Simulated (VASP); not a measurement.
Si, 2 atoms in the cell. Symmetry: P6_3/mmc, No. 194, hexagonal system. The conventional cell has a = 2.444 Å, b = 2.444 Å, c = 4.152 Å, α = 90.00°, β = 90.00°, γ = 120.00°. Si (site symmetry -6m2) has 12 Si at 2.44 to 2.51 Å within 3.2 Å. 

* Program: VASP 6.6.1
* Task: relaxation of cell and atoms
* Functional: r2SCAN
* Dispersion: D4
* Potentials or basis: VASP PAW PBE potentials, release 64 (Si)
* Cutoff: 600 eV
* k mesh: 13 × 13 × 7
* Occupations: methfessel-paxton, width 0.1 eV
* Spin: no spin polarisation
* Dipole correction: no
* Further INCAR settings: ALGO = Normal; EDIFF = 1e-07; IBRION = 2; EDIFFG = -0.03; NSW = 80; ISIF = 3

Potentials or basis: VASP PAW PBE potentials, release 64 (Si).

Command:

```console
$ cat potpaw_PBE.64/Si/POTCAR > POTCAR
$ cp INCAR.step1 INCAR
$ mpirun -np 1 vasp_std > vasp.out
$ cp INCAR.step2 INCAR
$ mpirun -np 1 vasp_std > vasp.out
```

Hardware: 1 thread of Intel Xeon 8259CL, on a shared host.

Problem. How long does it take, and how much memory?

Solution. It took 5.6 min on 1 thread of Intel Xeon 8259CL (shared host), peak memory 0.15 GiB. Counts: k points 84, ion steps 5.
